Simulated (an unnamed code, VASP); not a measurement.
## Cross-check of LiBH4 between VASP and the unnamed code

Wanted: the spread between two codes on one cell, functional and k mesh. The cell is taken from a series of runs on this material, whose earlier steps may have relaxed, scaled, displaced or heated it; both programs get it as it stands.

Program: the unnamed code. Level of theory: plane waves, with VASP 6.6.1 beside it; HSE06. Results are calculated unless marked as measured.

## Step 1: The structure

The cell holds 12 atoms: 2 Li, 2 B and 8 H. Its edges and angles: a = 4.394 Å, b = 4.791 Å, c = 4.629 Å, α = 93.8°, β = 90.0°, γ = 89.9°.

## Step 2: unnamed code: single point, HSE06

Unnamed-code runs on PAW files that the input asks for by source.

A single point takes one fixed geometry, so differences don't come from the geometry; what else differs is listed under the comparison.

The input, input.yaml:

```yaml
crystal:
  lattice:
    - [4.3934957141, 0.0049798382, 0.0044897236]
    - [0.0047041698, 4.7891835909, -0.1282838073]
    - [-0.0058801216, -0.1817493349, 4.6249657411]
  atoms:
    - { symbol: Li, position: [0.9975871785, 0.1804965762, 0.0141088035] }
    - { symbol: Li, position: [0.4975698933, 0.3196807956, 0.4894558708] }
    - { symbol: B, position: [0.4971542572, 0.4481506282, -0.0029307774] }
    - { symbol: B, position: [0.9979982517, 0.0520687244, 0.5064933676] }
    - { symbol: H, position: [-0.0018969556, 0.8934306382, 0.7002699552] }
    - { symbol: H, position: [0.2233744032, 0.0035807164, 0.3571437433] }
    - { symbol: H, position: [0.9972826038, 0.2990229448, 0.5969345788] }
    - { symbol: H, position: [0.4978518537, 0.201194128, 0.906640382] }
    - { symbol: H, position: [0.2717974217, 0.496639502, 0.1464487467] }
    - { symbol: H, position: [0.7218856485, 0.4967500251, 0.1471066906] }
    - { symbol: H, position: [0.4970176574, 0.6067909379, 0.8032944361] }
    - { symbol: H, position: [0.7732767867, 1.0034883832, 0.3564332028] }
kpoints:
  mp_grid: { grid: [4, 4, 4] }
hamiltonian:
  xc: hse06
  pseudopotentials: { kind: paw, source: dft }
scf:
  occupations: { method: fixed }
  n_extra_bands: 8
  lower_state_search: "off"
  convergence: { dr2_threshold: 1.0e-09 }
output:
  eigenvalues: true
```

Launch:

```sh
> dft run input.yaml --threads 32 --pin off --max-ram 82944MiB --backend cuda --events-out ev --progress --plain --runs-dir out --devices 1 --max-vram 78GiB
```

Numbers of over 12 decimals in the logs are rounded to 6 here.

What it wrote:

```text
scf.n_extra_bands = 8 over 10 filled bands (N_el = 20.0): the run solves 18 bands
GPUs: using 1 of 1 available (devices: 1).
Engine: dft, aarch64-unknown-linux-gnu
Pseudopotentials: kind: paw
Pseudopotential: Li, paw, valence charge 3, recommended cutoff 780 eV (normal), Li.paw
Pseudopotential: B, paw, valence charge 3, recommended cutoff 710 eV (normal), B.paw
Pseudopotential: H, paw, valence charge 1, recommended cutoff 800 eV (normal), H.paw
Functional definition: HSE06
  parameter a = 0.25
  parameter omega = 0.11/bohr
  exchange = pbe_x - a*pbe_x_sr(omega) + a*exact_x_sr(omega)
  correlation = pbe_c
davidson cushion auto → on  (no smearing: the cushion is to keep the highest requested band from converging to the state above it; pin scf.eigensolver.cushion to override)
device memory: the entry about to start is reckoned to put 2.4 GiB on a device that reports 150.9 GiB free (of which the cap on the GPU budget leaves the run 78.0 GiB)
GPU FFT provider: cuFFT
GPU libraries: cuBLAS 13.8.1, cuFFT 12.4.0, cuSOLVER 12.3.2
GPU matrix products: emulated (plane waves: as basis.precision tells), large ones in fixed point in workspaces of 1.00 GiB
Crystal: 12 atoms, lattice volume = 97.213 Å³
Basis set: ecut = 800 eV, 4961 PW (Γ)
Bands: 18, of which v1, the nominal top of the filled ones, is band 10 counted from 1 (9 counted from 0)
Symmetry: 1 space group operations
Space group: P1 (ITA 1), of the structure as read, at distance tolerance 4.6e-5 Å
k-points: 36 of 64 (time reversal used)
Non-local potential: Li, projectors of the file, l = 0: 2, l = 1: 1, l = 2: 2
Non-local potential: B, projectors of the file, l = 0: 3, l = 1: 2
Non-local potential: H, projectors of the file, l = 0: 2, l = 1: 1, l = 2: 1
PAW form: soft (Blöchl's): semilocal exchange-correlation on the pseudo side does not see the compensation charge
PAW frozen core: B, regenerated for the run's functional, and the local potential with it (the file was generated under x = pbe(κ = 0.804, μ = 0.219515), c = pbe(β = 0.066725))
PAW one-centre angular grid: Li, 110 points (default); XC on 64 Gauss nodes
PAW one-centre angular grid: B, 110 points (default); XC on 64 Gauss nodes
PAW one-centre angular grid: H, 110 points (default); XC on 64 Gauss nodes
Initial density: superposition of atomic densities (chi_scale 0.1, normalization cell, long waves kept (reshape's long-wave potential 0.01 eV rms))
Initial wavefunctions: pseudopotential atomic-orbital guess
GPU buffer pool allocated for 91125 grid points (all kernels)
GPU transforms: local potential and band sums: pruned to the plane-wave sphere, on 45×45×45
Functional: x = pbe(κ = 0.804, μ = 0.219515), c = pbe(β = 0.066725), warm-up for x = pbe(κ = 0.804, μ = 0.219515) + 0.25 (exact − pbe) at short range (hse, ω = 0.207870 Å⁻¹), c = pbe(β = 0.066725); HSE06 as pw.x's `hse` composes it (authors' and Libxc's form: `xc: wpbeh`)
SCF iter   1: F=—  HF=-856.600025 eV  |F-HF|=—  |Δ(HF+E_count)|=         —  Δρ=9.94e-2  dr2=1.29e1  ethr=1.00e-1  ⟨swp⟩=5.6  Hψ=2525  notcnv=0
preconditioner: auto → none  [insulator: Δε(μ)=8.054 eV  Ē_g=12.926 eV  n_scr=18 (ndim 8)  ℏωp=15.1 eV  f_vac=0.000]
iter 2 solved again at ethr=4.66e-3 eV; its pass at ethr=6.47e-2 eV (dr2=9.33e-1 eV) is discarded
SCF iter   2: F=—  HF=-852.328441 eV  |F-HF|=—  |Δ(HF+E_count)|=    4.27e0  Δρ=3.97e-2  dr2=9.49e-1  ethr=4.66e-3  ⟨swp⟩=2.5  Hψ=3241  notcnv=0  defer=7
SCF iter   3: F=—  HF=-852.087252 eV  |F-HF|=—  |Δ(HF+E_count)|=   2.41e-1  Δρ=1.30e-2  dr2=1.11e-1  ethr=4.66e-3  ⟨swp⟩=2.0  Hψ=1441  notcnv=0
SCF iter   4: F=-852.067542 eV  HF=-852.067449 eV  |F-HF|=9.36e-5  |Δ(HF+E_count)|=   1.98e-2  Δρ=1.02e-3  dr2=7.26e-4  ethr=5.55e-4  ⟨swp⟩=2.9  Hψ=1500  notcnv=0  defer=6
SCF 1 stopped early in 4 iterations: F = -852.067542 eV  dr2 = 7.26e-4
  greatest PAW one-centre occupation: 0.924 electrons in one spin orbital (limit 2), on the Li atom at site 0 (counted from 0), in its partial waves of l = 0
device memory: the entry about to start is reckoned to put 2.8 GiB (of the 3.2 GiB reckoned in all, the device holds 0.4 GiB already) on a device that reports 149.9 GiB free (of which the cap on the GPU budget leaves the run 77.6 GiB)
GPU FFT provider: cuFFT
GPU libraries: cuBLAS 13.8.1, cuFFT 12.4.0, cuSOLVER 12.3.2
GPU matrix products: emulated (plane waves: as basis.precision tells), large ones in fixed point in workspaces of 1.00 GiB
Initial density: handed on by an earlier stage of this run
Initial wavefunctions: those handed on with the density
GPU buffer pool allocated for 91125 grid points (all kernels)
GPU transforms: local potential and band sums: pruned to the plane-wave sphere, on 45×45×45
Functional: x = pbe(κ = 0.804, μ = 0.219515) + 0.25 (exact − pbe) at short range (hse, ω = 0.207870 Å⁻¹), c = pbe(β = 0.066725); HSE06 as pw.x's `hse` composes it (authors' and Libxc's form: `xc: wpbeh`)
Exchange kernel: α = 0.2500, screened, ω = 0.2079 Å⁻¹, Wigner–Seitz truncation, v(0) = 1043.0392 eV·Å³, q-mesh 4×4×4, nearest image of the exchange supercell L = 17.57 Å, pair-density grid 24×27×27, without the augmentation charges, whose exchange is taken in its separable form by FFT convolution over the k-point mesh (sized by the pseudopotential files, 45×45×45 at the most), smooth part of the exact exchange by density-matrix convolution in up to 10.94 GiB of GPU memory as planned if the GPU has room (build and FFT work areas not counted)
Frozen-core exchange: fock
SCF iter   1: F=—  HF=-852.840370 eV  |F-HF|=—  |Δ(HF+E_count)|=         —  Δρ=3.11e-3  dr2=3.70e-3  ethr=3.63e-5  ⟨swp⟩=6.3  Hψ=2947  notcnv=0
preconditioner: auto → none  [insulator: Δε(μ)=7.706 eV  Ē_g=13.372 eV  n_scr=18 (ndim 8)  ℏωp=15.1 eV  f_vac=0.000]
SCF iter   2: F=—  HF=-852.840262 eV  |F-HF|=—  |Δ(HF+E_count)|=   1.08e-4  Δρ=1.48e-3  dr2=8.61e-4  ethr=1.68e-5  ⟨swp⟩=2.3  Hψ=1456  notcnv=0
SCF iter   3: F=—  HF=-852.843363 eV  |F-HF|=—  |Δ(HF+E_count)|=   3.10e-3  Δρ=3.22e-4  dr2=7.46e-5  ethr=3.07e-6  ⟨swp⟩=4.1  Hψ=2083  notcnv=0  defer=2
SCF iter   4: F=—  HF=-852.843346 eV  |F-HF|=—  |Δ(HF+E_count)|=   1.69e-5  Δρ=2.58e-5  dr2=5.67e-6  ethr=3.35e-7  ⟨swp⟩=3.0  Hψ=1775  notcnv=0
SCF iter   5: F=-852.843384 eV  HF=-852.843386 eV  |F-HF|=1.45e-6  |Δ(HF+E_count)|=   3.91e-5  Δρ=5.77e-5  dr2=2.71e-6  ethr=2.25e-9  ⟨swp⟩=5.8  Hψ=2766  notcnv=0  defer=8
SCF 2 stopped early in 5 iterations: F = -852.843384 eV  dr2 = 2.71e-6
  greatest PAW one-centre occupation: 0.925 electrons in one spin orbital (limit 2), on the Li atom at site 0 (counted from 0), in its partial waves of l = 0
hybrid outer 1: dexx = +3.323e-3 eV, tail = 7.37e-6 eV
GPU FFT provider: cuFFT
GPU libraries: cuBLAS 13.8.1, cuFFT 12.4.0, cuSOLVER 12.3.2
GPU matrix products: emulated (plane waves: as basis.precision tells), large ones in fixed point in workspaces of 1.00 GiB
GPU buffer pool allocated for 91125 grid points (all kernels)
GPU transforms: local potential and band sums: pruned to the plane-wave sphere, on 45×45×45
Exchange kernel: α = 0.2500, screened, ω = 0.2079 Å⁻¹, Wigner–Seitz truncation, v(0) = 1043.0392 eV·Å³, q-mesh 4×4×4, nearest image of the exchange supercell L = 17.57 Å, pair-density grid 24×27×27, without the augmentation charges, whose exchange is taken in its separable form by FFT convolution over the k-point mesh (sized by the pseudopotential files, 45×45×45 at the most), smooth part of the exact exchange by density-matrix convolution in up to 10.94 GiB of GPU memory as planned if the GPU has room (build and FFT work areas not counted)
Frozen-core exchange: fock
SCF iter   1: F=—  HF=-852.843380 eV  |F-HF|=—  |Δ(HF+E_count)|=         —  Δρ=1.67e-5  dr2=1.49e-7  ethr=1.84e-7  ⟨swp⟩=2.8  Hψ=1482  notcnv=0
preconditioner: auto → none  [insulator: Δε(μ)=7.734 eV  Ē_g=13.391 eV  n_scr=18 (ndim 8)  ℏωp=15.1 eV  f_vac=0.001]
iter 2 solved again at ethr=6.19e-11 eV; its pass at ethr=7.16e-10 eV (dr2=1.24e-8 eV) is discarded
SCF iter   2: F=—  HF=-852.843380 eV  |F-HF|=—  |Δ(HF+E_count)|=   1.02e-8  Δρ=6.56e-6  dr2=1.80e-8  ethr=6.19e-11  ⟨swp⟩=2.0  Hψ=3714  notcnv=0
SCF iter   3: F=—  HF=-852.843380 eV  |F-HF|=—  |Δ(HF+E_count)|=  1.60e-10  Δρ=1.42e-6  dr2=8.71e-9  ethr=6.11e-11  ⟨swp⟩=3.0  Hψ=1628  notcnv=0
SCF iter   4: F=—  HF=-852.843380 eV  |F-HF|=—  |Δ(HF+E_count)|=   5.04e-8  Δρ=2.49e-6  dr2=6.48e-9  ethr=3.30e-12  ⟨swp⟩=6.3  Hψ=2881  notcnv=0  defer=43
SCF iter   5: F=-852.843380 eV  HF=-852.843380 eV  |F-HF|=5.34e-11  |Δ(HF+E_count)|=   2.47e-9  Δρ=3.44e-7  dr2=1.67e-10  ethr=3.30e-12  ⟨swp⟩=4.1  Hψ=2232  notcnv=0  defer=1
SCF 3 converged in 5 iterations: F = -852.843380 eV  dr2 = 1.67e-10
hybrid outer 2: dexx = +5.312e-8 eV, tail = 6.14e-10 eV, Δε = 4.97e-4 eV (about 8.84e-6 eV left of the loop's levels)
hybrid SCF converged: 2 outer / 10 inner (+4 warm-up), last move |dexx| = 5.31e-8 eV, tail = 6.14e-10 eV
Stability not checked: this state was not tested for a lower state beside it, because the functional holds exact exchange (a hybrid, or Hartree-Fock), whose exchange loop this test does not read (fock_operator; see scf.lower_state_search)
Free energy (F): -852.843380 eV
Frozen-core exchange: fock
Harris-Foulkes:  -852.843380 eV  (|F-HF|=5.34e-11)
Internal energy: -852.843380 eV  (E = F + TS)
E sigma→0 (E₀):  -852.843380 eV
Fermi energy:    -3.005769 eV
--- Per-component energies (eV) ---
  E_band       = -288.497429
  E_kinetic    = 349.172505
  E_local      = -691.703157  (includes V_loc(G=0)·N_el)
  E_nonlocal   = -20.151058
  E_hartree    = 201.078959
  E_xc         = -155.699032
  E_vxc        = -188.861271  (∫ρ·V_xc dr)
  E_exx        = -48.750727  (= α·E_x^exact, valence–valence)
  E_paw        = -189.468002  (= ΣΔE_a)
  E_vpaw       = -41.610741  (= ΣTr[D̂ρ^β])
  E_aug_tail   = -0.000180  (compensation charges beyond the density's cutoff)
  E_ewald      = -297.297157
  E_core_change = -0.025529  (= ΣΔE_core)
  E_smearing   = -0.000000  (= −TS)
  E_closure    = -0.000000  (closes the sum)
  Σ components = -852.843380   (vs F -852.843380, Δ=-1.14e-13)
--- Band table (eV; the first three rows and the last of 36) ---
[... rows of the band table ...]
```

Run time: 7.9 s. Hardware: 1 × NVIDIA GB200 (shared by up to 2 runs) with 32 threads of Arm Neoverse V2, shared host; peak memory 1.4 GiB.

Reading the cycles: dr2 is the Hartree energy of the density residual (eV), the measure of convergence; HF is the Harris–Foulkes estimate of the energy, which meets the free energy F at convergence.

[end of part 1 of 2]

[Lines on the potential files, build, host, timing and source positions are cut from VASP's logs without a mark.]

[Logs are printed without paths, hosts, clocks, repeated set-up lines and the standing remarks that a program may print on its own settings, such as how far it seeks lower states.]

[Hosts, paths, dates, database ids (printed as entryN), source tags and the programs' standing remarks are cut or masked in the printed files.]

[VASP runs that did not converge can be left out without a line of their own.]
